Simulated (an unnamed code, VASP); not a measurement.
# Cross-check of CuF2 (CuF2 monolayer) between VASP and the unnamed code, part 3 of 3

Wanted: the spread between two codes on one cell, functional and k mesh. The cell is taken from a series of runs on this material, whose earlier steps may have relaxed, scaled, displaced or heated it; both programs get it as it stands.

VASP 6.6.1 and the unnamed code.

So far: The structure; the unnamed code: single point, LDA, DFT+U, pair 1; VASP: single point, LDA, DFT+U, pair 1; Comparison.

## Step 5: unnamed code: single point, LDA, DFT+U, pair 2

Level of this step: the unnamed code beside VASP: Kohn-Sham DFT, plane waves, LDA, DFT+U (unnamed code).

With cell and atoms fixed, the geometry can't cause a difference; cores, projectors, grids and the points listed under the comparison can.

The cell is taken from a series of runs on this material, whose earlier steps may have relaxed, scaled, displaced or heated it; both programs get it as it stands.

Input file input.yaml:

```yaml
crystal:
  lattice:
    - [3.732798, 3.732798, 0.0]
    - [0.0, 7.465596, 0.0]
    - [0.0, 0.0, 15.0]
  atoms:
    - { symbol: Cu, position: [0.0, 0.0, 0.5], spin: 1.0 }
    - { symbol: Cu, position: [0.0, 0.5, 0.5], spin: -1.0 }
    - { symbol: F, position: [0.5, 0.75, 0.5] }
    - { symbol: F, position: [0.5, 0.25, 0.5] }
    - { symbol: F, position: [0.0, 0.25, 0.5] }
    - { symbol: F, position: [0.0, 0.75, 0.5] }
magnetization:
  spin_polarized: true
kpoints:
  mp_grid: { grid: [9, 9, 1] }
hamiltonian:
  xc: lda
  hubbard:
    sites:
      - { species: Cu, l: d, u_eff: 9.0 }
      - { site: 0, l: d, u_eff: 9.0, starting_ns: [{ spin: up, occupation_matrix: cu1_major }, { spin: down, occupation_matrix: cu1_minor }] }
      - { site: 1, l: d, u_eff: 9.0, starting_ns: [{ spin: up, occupation_matrix: cu1_minor }, { spin: down, occupation_matrix: cu1_major }] }
    projectors: ortho-atomic
    occupation_matrices:
      cu1_major:
        matrix:
          - [0.988, 0.0, 0.0, 0.0, 0.0]
          - [0.0, 0.996, 0.0, 0.0, 0.0]
          - [0.0, 0.0, 0.996, 0.0, 0.0]
          - [0.0, 0.0, 0.0, 0.992, 0.0]
          - [0.0, 0.0, 0.0, 0.0, 0.995]
      cu1_minor:
        matrix:
          - [0.987, 0.0, 0.0, 0.0, 0.0]
          - [0.0, 0.997, 0.0, 0.0, 0.0]
          - [0.0, 0.0, 0.997, 0.0, 0.0]
          - [0.0, 0.0, 0.0, 0.207, 0.0]
          - [0.0, 0.0, 0.0, 0.0, 0.996]
scf:
  occupations: { method: fermi_dirac, width: 0.05 }
output:
  eigenvalues: true
```

Command:

```bash
dft run input.yaml --threads 4 --pin off --max-ram 8192MiB --backend cpu --events-out ev --progress --plain --runs-dir out
```

Numbers of over 12 decimals in the logs are rounded to 6 here.

What it wrote:

```text
[...]
Crystal: 6 atoms, lattice volume = 418.013 Å³
Basis set: ecut = 420 eV, 8171 PW (Γ)
Bands: 41, of which v1, the nominal top of the filled ones, is band 33 counted from 1 (32 counted from 0)
Symmetry: 16 space group operations
[...]
k-points: 15 of 81
[...]
Starting moments: Σ|m| = 2 μB on 2 of 6 sites
[...]
k-point 1 ↑: bands = [... 29 lower, -6.8234, -6.7951, -6.7883, -6.1369, -2.4374, -0.7139, 1.3270, 2.0932, ... 4 higher]
  k-point 2 ↑: bands = [... 29 lower, -6.9467, -6.8115, -6.6828, -6.2395, -2.5701, -0.3922, 1.4642, 2.2995, ... 4 higher]
  k-point 14 ↓: bands = [... 29 lower, -6.8122, -6.7992, -6.6903, -6.6228, -3.2986, 1.7872, 2.0097, 2.4681, ... 4 higher]
Occupation matrices written to <dir>
[key lines of the parts left out:]
SCF converged after 15 iterations
Magnetization: 0.0000 μB (33.0000 up, 33.0000 down)
Free energy (F): -16280.003143 eV
Fermi energy:    -4.703105 eV
```

Run time: 5.6 s. Hardware: 4 threads of Arm Neoverse V2, shared host; peak memory 0.97 GiB.

## Step 6: VASP: single point, LDA, DFT+U, pair 2

The same cell, functional (in two slightly different forms), mesh and smearing now go to VASP, with its own data sets.

Input file INCAR:

```
SYSTEM = CuF2
PREC = Accurate
ENCUT = 520
EDIFF = 1E-06
NELM = 200
ISMEAR = -1
SIGMA = 0.05
LREAL = .FALSE.
ALGO = Normal
GGA = PW92
NBANDS = 34
ISPIN = 2
MAGMOM = 0.76 -0.76 -0 0 -0 0
LDAU = .TRUE.
LDAUTYPE = 2
LDAUL = 2 -1
LDAUU = 9 0
LDAUJ = 0 0
LDAUPRINT = 1
LASPH = .TRUE.
LMAXMIX = 4
LORBIT = 11
LWAVE = .FALSE.
LCHARG = .FALSE.
ISIF = 2
GGA_COMPAT = .FALSE.
KPAR = 2
```

Input file POSCAR:

```
CuF2
1.0
    3.7327980000      3.7327980000      0.0000000000
    0.0000000000      7.4655960000      0.0000000000
    0.0000000000      0.0000000000     15.0000000000
Cu F
2 4
Direct
    0.0000000000      0.0000000000      0.5000000000
    0.0000000000      0.5000000000      0.5000000000
    0.5000000000      0.7500000000      0.5000000000
    0.5000000000      0.2500000000      0.5000000000
    0.0000000000      0.2500000000      0.5000000000
    0.0000000000      0.7500000000      0.5000000000
```

Input file KPOINTS:

```
Automatic mesh
0
Gamma
9 9 1
0 0 0
```

The projector-augmented-wave data sets are Cu and F (LDA family, release 64).

Command:

```bash
mpirun -np 2 vasp_std
```

What it wrote:

```text
[banner, memory and clock lines left out]
running    2 mpi-ranks, on    1 nodes
[...]
[... a notice as in an earlier step ...]

 LDA part: xc-table for (Slater(with rela. corr.)+PW92), standard interpolation
 POSCAR, INCAR and KPOINTS ok, starting setup
[...]
entering main loop
       N       E                     dE             d eps       ncg     rms          rms(c)
DAV:   1     0.546054516438E+03    0.54605E+03   -0.19449E+04  2040   0.121E+03
DAV:   2     0.830582373803E+02   -0.46300E+03   -0.42051E+03  2654   0.312E+02
DAV:   3    -0.194645094662E+02   -0.10252E+03   -0.99824E+02  2476   0.177E+02
DAV:   4    -0.242400153260E+02   -0.47755E+01   -0.47661E+01  2644   0.526E+01
[...]
DAV:  23    -0.228901923479E+02   -0.50278E-05   -0.19207E-07  1438   0.433E-03    0.372E-04
DAV:  24    -0.228901954752E+02   -0.31273E-05   -0.15074E-07  1368   0.258E-03    0.322E-04
DAV:  25    -0.228901961192E+02   -0.64398E-06   -0.49015E-08  1460   0.184E-03
   1 F= -.22890196E+02 E0= -.22890196E+02  d E =-.281957E-10  mag=    -0.0000
```

Hardware: 2 MPI ranks of Intel Xeon Platinum 8259CL at 2.50GHz (Skylake/Cascade Lake), shared host.

From OUTCAR (step 6):

```text
  Total       -6.1534172     -6.1534172     -0.1682172      0.0000000      0.0000000     -0.0000000
  in kB      -23.5850451    -23.5850451     -0.6447493      0.0000000      0.0000000     -0.0000000
  external PRESSURE =     -15.9382798 kB  Pullay stress =       0.0000000 kB

 POSITION                                       TOTAL-FORCE (eV/Angst)
 -----------------------------------------------------------------------------------
      0.00000      0.00000      7.50000         0.000000     -0.000000     -0.000000
      0.00000      3.73280      7.50000         0.000000     -0.000000     -0.000000
      1.86640      7.46560      7.50000         0.000000      0.000000      0.000000
      1.86640      3.73280      7.50000        -0.000000     -0.000000     -0.000000
      0.00000      1.86640      7.50000        -0.000000     -0.000000      0.000000
      0.00000      5.59920      7.50000        -0.000000     -0.000000     -0.000000
 -----------------------------------------------------------------------------------
    total drift:                                0.000000      0.000000      0.000000

  FREE ENERGIE OF THE ION-ELECTRON SYSTEM (eV)
  ---------------------------------------------------
  free  energy   TOTEN  =       -22.8901961192 eV

  energy  without entropy=      -22.8901961191  energy(sigma->0) =      -22.89019612

 magnetization (x)
# of ion       s       p       d       tot
------------------------------------------
    1       -0.008  -0.005   0.837   0.824
    2        0.008   0.005  -0.837  -0.824
    3        0.000   0.000   0.000   0.000
    4        0.000   0.000   0.000   0.000
    5        0.000   0.000   0.000   0.000
    6        0.000   0.000   0.000   0.000
--------------------------------------------------
tot          0.000   0.000   0.000   0.000

[... 1 part as in an earlier step ...]

[... 2 further parts left out ...]
[key lines of the parts left out:]
E-fermi :  -5.5582
```

## Step 7: Differences

What differs besides the data sets and the points named for the pairs above, as far as they apply: the data sets hold 66 valence electrons in the unnamed code (on its default PAW (the set named soft_2) files) and 50 in VASP. Total energies have different zeros and are not compared.

Compared:

| quantity | unnamed code | VASP | difference |
| --- | --- | --- | --- |
| gap on the k mesh (eV) | 2.800 | 3.491 | -0.691 |
| moment on Cu1 (μB) | 0.76 | 0.82 | -0.07 |
| moment on Cu2 (μB) | -0.76 | -0.82 | +0.07 |

A gap on the mesh is an upper bound, since the band edges may lie between its points. Where the cell holds vacuum, a pressure given here is an average over it and none of the material.

## Step 8: What came out

* difference in total moment (single point, LDA, DFT+U, pair 1): 0 μB
* difference in gap on the k mesh (single point, LDA, DFT+U, pair 2): -0.69 eV

In words: The difference in gap on the k mesh is -0.69 eV (single point, LDA, DFT+U, pair 2). The data sets hold unlike numbers of valence electrons (66 in the unnamed code and 50 in VASP), so part of the differences may come from the potentials. What causes the difference of the single point, LDA, DFT+U, pair 2 pair stays open here. Pairs 1 and 2 hold one cell, so they aren't independent. How closely two codes agree says nothing of how well the functional describes the real material.

[Lines on the potential files, build, host, timing and source positions are cut from VASP's logs without a mark.]

[Logs are printed without paths, hosts, clocks, repeated set-up lines and the standing remarks that a program may print on its own settings, such as how far it seeks lower states.]

[Hosts, paths, dates, database ids (printed as entryN), source tags and the programs' standing remarks are cut or masked in the printed files.]

[VASP runs that did not converge can be left out without a line of their own.]
